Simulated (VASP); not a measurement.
# BaHg (Pm-3m) in VASP: a series of runs

Aim: see how the results for BaHg move with the level of theory and the settings. Levels: LDA, PBEsol, BLYP+D3(BJ). Tasks: single point, relaxation of cell and atoms.

All numbers are computed with VASP 6.6.1; they aren't measurements. Logs are shortened: lines on timing, memory, paths and dates and some standing lists are left out, and cuts for length are marked.

## 1. The crystal as given

The structure is cubic, space group Pm-3m (No. 221). Conventional cell: a = 4.032 Å, b = 4.032 Å, c = 4.032 Å, α = 90.00°, β = 90.00°, γ = 90.00°. Ba (site symmetry m-3m) is surrounded by 8 Hg at 3.49 Å. Hg (site symmetry m-3m) is surrounded by 8 Ba at 3.49 Å.

The cell comes from a database or a generator and needn't be the stable form of this composition.

## 2. Single point, LDA

INCAR

```
  ALGO = Normal
  EDIFF = 1E-6
  ENCUT = 520
  GGA = CA
  ISIF = 2
  ISMEAR = -1
  LASPH = True
  LCHARG = False
  LREAL = False
  LWAVE = False
  NBANDS = 18
  NELM = 80
  PREC = Accurate
  SIGMA = 0.1
```

KPOINTS

```
k-points
0
Gamma
  5 5 5
```

POSCAR

```
BaHg
1.0
    4.0318159101      0.0000000000      0.0000000000
    0.0000000000      4.0318159101      0.0000000000
    0.0000000000      0.0000000000      4.0318159101
Ba Hg
1 1
Direct
    0.0000000000      0.0000000000      0.0000000000
    0.5000000000      0.5000000000      0.5000000000
```

Potentials or basis: VASP PAW LDA potentials, release 64 (Ba_sv, Hg).

Command:

```console
$ cat potpaw_LDA.64/Ba_sv/POTCAR potpaw_LDA.64/Hg/POTCAR > POTCAR
$ mpirun -np 1 vasp_std > vasp.out
```

OUTCAR:

```text
EDIFF = 1E-6
   ENCUT = 520
   GGA = CA
   ISIF = 2
   ISMEAR = -1
   LASPH = True
   LREAL = False
   NELM = 80
   PREC = Accurate

 ion  position               nearest neighbor table
   1  0.000  0.000  0.000-   2 3.49   2 3.49   2 3.49   2 3.49   2 3.49   2 3.49   2 3.49   2 3.49

   2  0.500  0.500  0.500-   1 3.49   1 3.49   1 3.49   1 3.49   1 3.49   1 3.49   1 3.49   1 3.49

  LATTYP: Found a simple cubic cell.
 ALAT       =     4.0318159101

  Lattice vectors:

 A1 = (   4.0318159101,   0.0000000000,   0.0000000000)
 A2 = (   0.0000000000,   4.0318159101,   0.0000000000)
 A3 = (   0.0000000000,   0.0000000000,   4.0318159101)

Analysis of symmetry for initial positions (statically):
=====================================================================
 Subroutine PRICEL returns:
 Original cell was already a primitive cell.

 Routine SETGRP: Setting up the symmetry group for a
 simple cubic supercell.

 Subroutine GETGRP returns: Found 48 space group operations
 (whereof 48 operations were pure point group operations)
 out of a pool of 48 trial point group operations.

The static configuration has the point symmetry O_h .

Analysis of symmetry for dynamics (positions and initial velocities):
=====================================================================
 Subroutine PRICEL returns:
 Original cell was already a primitive cell.

 Routine SETGRP: Setting up the symmetry group for a
 simple cubic supercell.

 Subroutine GETGRP returns: Found 48 space group operations
 (whereof 48 operations were pure point group operations)
 out of a pool of 48 trial point group operations.

The dynamic configuration has the point symmetry O_h .

 Subroutine INISYM returns: Found 48 space group operations
 (whereof 48 operations are pure point group operations),
 and found     1 'primitive' translations

----------------------------------------------------------------------------------------

                                     Primitive cell

  volume of cell :      65.5393

  direct lattice vectors                    reciprocal lattice vectors
     4.031815910  0.000000000  0.000000000     0.248027197  0.000000000  0.000000000
     0.000000000  4.031815910  0.000000000     0.000000000  0.248027197  0.000000000
     0.000000000  0.000000000  4.031815910     0.000000000  0.000000000  0.248027197

  length of vectors
     4.031815910  4.031815910  4.031815910     0.248027197  0.248027197  0.248027197

  position of ions in fractional coordinates (direct lattice)
     0.000000000  0.000000000  0.000000000
     0.500000000  0.500000000  0.500000000

  ion indices of the primitive-cell ions
   primitive index   ion index
                 1           1
                 2           2

----------------------------------------------------------------------------------------

 KPOINTS: k-points

Automatic generation of k-mesh.
 Grid dimensions read from file:
 generate k-points for:    5    5    5

 Generating k-lattice:

  Cartesian coordinates                     Fractional coordinates (reciprocal lattice)
     0.049605439  0.000000000  0.000000000     0.200000000  0.000000000  0.000000000
     0.000000000  0.049605439  0.000000000     0.000000000  0.200000000  0.000000000
     0.000000000  0.000000000  0.049605439     0.000000000  0.000000000  0.200000000

  Length of vectors
     0.049605439  0.049605439  0.049605439

  Shift w.r.t. Gamma in fractional coordinates (k-lattice)
     0.000000000  0.000000000  0.000000000

 Subroutine IBZKPT returns following result:
 ===========================================

 Found     10 irreducible k-points:

 Following reciprocal coordinates:
            Coordinates               Weight
  0.000000  0.000000  0.000000      1.000000
  0.200000  0.000000  0.000000      6.000000
  0.400000  0.000000  0.000000      6.000000
  0.200000  0.200000  0.000000     12.000000
  0.400000  0.200000  0.000000     24.000000
  0.400000  0.400000  0.000000     12.000000
  0.200000  0.200000  0.200000      8.000000
  0.400000  0.200000  0.200000     24.000000
  0.400000  0.400000  0.200000     24.000000
  0.400000  0.400000  0.400000      8.000000
   k-points           NKPTS =     10   k-points in BZ     NKDIM =     10   number of bands    NBANDS=     18
   number of dos      NEDOS =    301   number of ions     NIONS =      2
   total plane-waves  NPLWV =  27000
   dimension x,y,z NGX =    30 NGY =   30 NGZ =   30
   dimension x,y,z NGXF=    60 NGYF=   60 NGZF=   60
   ions per type =               1   1
   NGX,Y,Z   is equivalent  to a cutoff of  12.37, 12.37, 12.37 a.u.
   NGXF,Y,Z  is equivalent  to a cutoff of  24.74, 24.74, 24.74 a.u.
 SYSTEM =  unknown system
   PREC   = accura    normal or accurate (medium, high low for compatibility)
   ISTART =      0    job   : 0-new  1-cont  2-samecut
   ICHARG =      2    charge: 1-file 2-atom 10-const
   ISPIN  =      1    spin polarized calculation?
   LNONCOLLINEAR =      F non collinear calculations
   LSORBIT =      F    spin-orbit coupling
   LASPH  =      T    aspherical Exc in radial PAW
   ENCUT  =  520.0 eV  38.22 Ry    6.18 a.u.   7.50  7.50  7.50*2*pi/ulx,y,z
   NELM   =     80;   NELMIN=  2; NELMDL= -5     # of ELM steps
   EDIFF  = 0.1E-05   stopping-criterion for ELM
   LREAL  =      F    real-space projection
   EDIFFG = 0.1E-04   stopping-criterion for IOM
   NSW    =      0    number of steps for IOM
   IBRION =     -1    ionic relax: 0-MD 1-quasi-New 2-CG
   NFREE  =      0    steps in history (QN), initial steepest desc. (CG)
   ISIF   =      2    stress and relaxation
   ISYM   =      2    0-nonsym 1-usesym 2-fastsym
   POTIM  = 0.5000    time-step for ionic-motion
   TEBEG  =    0.0;   TEEND  =   0.0 temperature during run
   PSTRESS=    0.0 pullay stress
   NELECT =      22.0000    total number of electrons
   NUPDOWN=      -1.0000    fix difference up-down
   EMIN   =  10.00;   EMAX   =-10.00  energy-range for DOS
   EFERMI =   0.00;   METHOD = LEGACY
   ISMEAR =    -1;   SIGMA  =   0.10  broadening in eV -4-tet -1-fermi 0-gaus
   EFERMI_NEDOS =   21; number of points for ismear=-14 and -15
   IALGO  =     38    algorithm
   IMIX   =      4    mixing-type and parameters
     AMIX     =   0.40;   BMIX     =  1.00
     AMIX_MAG =   1.60;   BMIX_MAG =  1.00
  volume/ion in A,a.u.               =      32.77       221.14
  Fermi-wavevector in a.u.,A,eV,Ry     =   1.137754  2.150043 17.612526  1.294484
  Thomas-Fermi vector in A             =   2.274459
   LORBIT       =      0    0 simple, 1 ext, 2 COOP (PROOUT), +10 PAW based schemes
   GGA     = CA    functional components
   LHFCALC =     F    Hartree Fock is set to
   AEXX    =    0.0000 exact exchange contribution
   IVDW    =     0    specifies the selected vdW correction
   LEPSILON=     F    determine dielectric tensor
   LRPA    =     F    only Hartree local field effects (RPA)
 non-spin polarized calculation
  energy-cutoff  :      520.00
  volume of cell :       65.54
 maximum number of plane-waves:      1791
 NGX is ok and might be reduce to    30
   NGX = 15   NGY = 15   NGZ = 15

 number of electron      22.0000002 magnetization

 Free energy of the ion-electron system (eV)
  ---------------------------------------------------
  ext. energy  EPLUGINS =         0.00000000
  ---------------------------------------------------
  free energy    TOTEN  =        -4.38405557 eV

  energy without entropy =       -4.32822429  energy(sigma->0) =       -4.35613993

 E-fermi :   2.9870     XC(G=0):  -9.8201

 val. band max:        2.9050605816   @ k =   0.4000   0.4000   0.0000
 cond. band min:       3.0909467456   @ k =   0.4000   0.4000   0.4000
 fundamental gap:      0.1858861640
 Fermi energy:         2.9870054614

 k-point     1 :       0.0000    0.0000    0.0000
  band No.  band energies     occupation
      1     -25.2666      2.00000
      2     -10.2558      2.00000
      3     -10.2558      2.00000
      4     -10.2558      2.00000
      5      -4.4925      2.00000
      6      -4.4925      2.00000
[... 10 lines left out ...]
     17       8.1767      0.00000
     18       8.1767      0.00000

 k-point     2 :       0.2000    0.0000    0.0000
  band No.  band energies     occupation
      1     -25.2477      2.00000
      2     -10.5553      2.00000
      3     -10.2416      2.00000
      4     -10.2416      2.00000
      5      -4.4676      2.00000
      6      -4.3637      2.00000
[... 10 lines left out ...]
     17       9.8197      0.00000
     18       9.8197      0.00000

 k-point     3 :       0.4000    0.0000    0.0000
  band No.  band energies     occupation
      1     -25.2168      2.00000
      2     -10.9826      2.00000
      3     -10.2187      2.00000
      4     -10.2187      2.00000
      5      -4.4267      2.00000
      6      -4.1735      2.00000
[... 10 lines left out ...]
     17      10.3407      0.00000
     18      11.9054      0.00000

 k-point     4 :       0.2000    0.2000    0.0000
  band No.  band energies     occupation
      1     -25.2295      2.00000
      2     -10.5591      2.00000
      3     -10.4757      2.00000
      4     -10.2207      2.00000
      5      -4.4094      2.00000
      6      -4.2953      2.00000
[... 10 lines left out ...]
     17       8.4693      0.00000
     18      10.8028      0.00000

 k-point     5 :       0.4000    0.2000    0.0000
  band No.  band energies     occupation
      1     -25.1996      2.00000
      2     -10.9193      2.00000
      3     -10.4549      2.00000
      4     -10.1864      2.00000
      5      -4.3805      2.00000
      6      -4.2724      2.00000
[... 10 lines left out ...]
     17       9.4343      0.00000
     18      10.9503      0.00000

 k-point     6 :       0.4000    0.4000    0.0000
  band No.  band energies     occupation
      1     -25.1716      2.00000
      2     -10.8238      2.00000
      3     -10.7955      2.00000
      4     -10.1331      2.00000
      5      -4.4051      2.00000
      6      -4.3737      2.00000
[... 10 lines left out ...]
     17       8.8661      0.00000
     18       9.5278      0.00000

 k-point     7 :       0.2000    0.2000    0.2000
  band No.  band energies     occupation
      1     -25.2116      2.00000
      2     -10.5340      2.00000
      3     -10.4582      2.00000
      4     -10.4582      2.00000
      5      -4.2993      2.00000
      6      -4.2993      2.00000
[... 10 lines left out ...]
     17       9.9490      0.00000
     18       9.9490      0.00000

 k-point     8 :       0.4000    0.2000    0.2000
  band No.  band energies     occupation
      1     -25.1825      2.00000
      2     -10.8691      2.00000
      3     -10.4297      2.00000
      4     -10.4246      2.00000
      5      -4.3394      2.00000
      6      -4.2892      2.00000
[... 10 lines left out ...]
     17       9.4149      0.00000
     18      11.4608      0.00000

 k-point     9 :       0.4000    0.4000    0.2000
  band No.  band energies     occupation
      1     -25.1545      2.00000
      2     -10.7937      2.00000
      3     -10.7765      2.00000
      4     -10.3806      2.00000
      5      -4.3601      2.00000
      6      -4.2743      2.00000
[... 10 lines left out ...]
     17       9.7314      0.00000
     18      11.0278      0.00000

 k-point    10 :       0.4000    0.4000    0.4000
  band No.  band energies     occupation
      1     -25.1264      2.00000
      2     -10.7456      2.00000
      3     -10.7456      2.00000
      4     -10.7438      2.00000
      5      -4.2705      2.00000
      6      -4.1887      2.00000
[... 10 lines left out ...]
     17      11.2829      0.00000
     18      11.2829      0.00000

------------------------ aborting loop because EDIFF is reached ----------------------------------------

  FORCE on cell =-STRESS in cart. coord.  units (eV):
  Direction    XX          YY          ZZ          XY          YZ          ZX
  --------------------------------------------------------------------------------------
  -------------------------------------------------------------------------------------
  Total        0.2245616      0.2245616      0.2245616      0.0000000     -0.0000000      0.0000000
  in kB        5.4896422      5.4896422      5.4896422      0.0000000     -0.0000000      0.0000000
  external PRESSURE =       5.4896422 kB  Pullay stress =       0.0000000 kB

 VOLUME and BASIS-vectors are now :
 -----------------------------------------------------------------------------
  energy-cutoff  :      520.00
  volume of cell :       65.54
      direct lattice vectors                 reciprocal lattice vectors
     4.031815910  0.000000000  0.000000000     0.248027197  0.000000000  0.000000000
     0.000000000  4.031815910  0.000000000     0.000000000  0.248027197  0.000000000
     0.000000000  0.000000000  4.031815910     0.000000000  0.000000000  0.248027197

 POSITION                                       TOTAL-FORCE (eV/Angst)
 -----------------------------------------------------------------------------------
      0.00000      0.00000      0.00000         0.000000      0.000000      0.000000
      2.01591      2.01591      2.01591         0.000000      0.000000      0.000000
 -----------------------------------------------------------------------------------
    total drift:                                0.000000      0.000000      0.000000

  FREE ENERGIE OF THE ION-ELECTRON SYSTEM (eV)
  ---------------------------------------------------
  free  energy   TOTEN  =        -4.3840555678 eV

  energy  without entropy=       -4.3282242894  energy(sigma->0) =       -4.35613993
```

Run time: 6.8 s. Hardware: 1 thread of Intel Xeon Platinum 8375C at 2.90GHz (Ice Lake), shared host; peak memory 0.15 GiB.

What came out:

| Property | Result |
| --- | --- |
| Free energy | -4.3841 eV |
| Pressure | 0.5 GPa |
| Band gap on the k mesh | none (metal or under the smearing width) |

Spin-orbit coupling is left out, which matters for the levels of Ba, Hg.

[end of part 1 of 2]
